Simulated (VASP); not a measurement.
LiMg: single point with r2SCAN

Crystal: LiMg.

```
CELL_PARAMETERS angstrom
3.43197 0.00000 0.00000
0.00000 3.43197 0.00000
0.00000 0.00000 3.42968
ATOMIC_POSITIONS crystal
Li 0.00000 0.00000 0.00000
Mg 0.50000 0.50000 0.50000
```

The cell comes from a database or a generator and needn't be the stable form of this composition.

* Program: VASP 6.6.1
* Task: single point
* Functional: r2SCAN
* Potentials or basis: VASP PAW PBE potentials, release 64 (Li_sv, Mg)
* Cutoff: 520 eV
* k mesh: 12 × 12 × 12
* Occupations: gaussian, width 0.1 eV
* Spin: no spin polarisation

```
Band gap on the k mesh : none (metal or under the smearing width)
```

Levels at points of the mesh, in eV from the Fermi level:
```tsv
k point	band 1	band 2	band 3	band 4	band 5	band 6	band 7	band 8
(0.00, 0.00, 0.00)	-47.58	-5.92	5.52	5.52	5.53	6.21	6.21	12.77
(0.50, 0.00, 0.00)	-47.57	-3.47	-2.17	8.12	8.14	8.80	9.23	9.25
(0.50, 0.50, 0.00)	-47.57	-0.63	-0.63	0.49	2.29	10.98	12.06	12.06
(0.00, 0.00, 0.50)	-47.57	-3.47	-2.17	8.13	8.13	8.80	9.23	9.23
(0.50, 0.00, 0.50)	-47.57	-0.63	-0.62	0.50	2.29	10.97	12.05	12.05
(0.50, 0.50, 0.50)	-47.57	2.48	2.48	2.48	2.76	2.77	2.77	5.31
```

It took 3.5 min on 1 thread of Intel(R) Xeon(R) Platinum 8488C (Sapphire Rapids), on a shared host, peak memory 0.22 GiB.
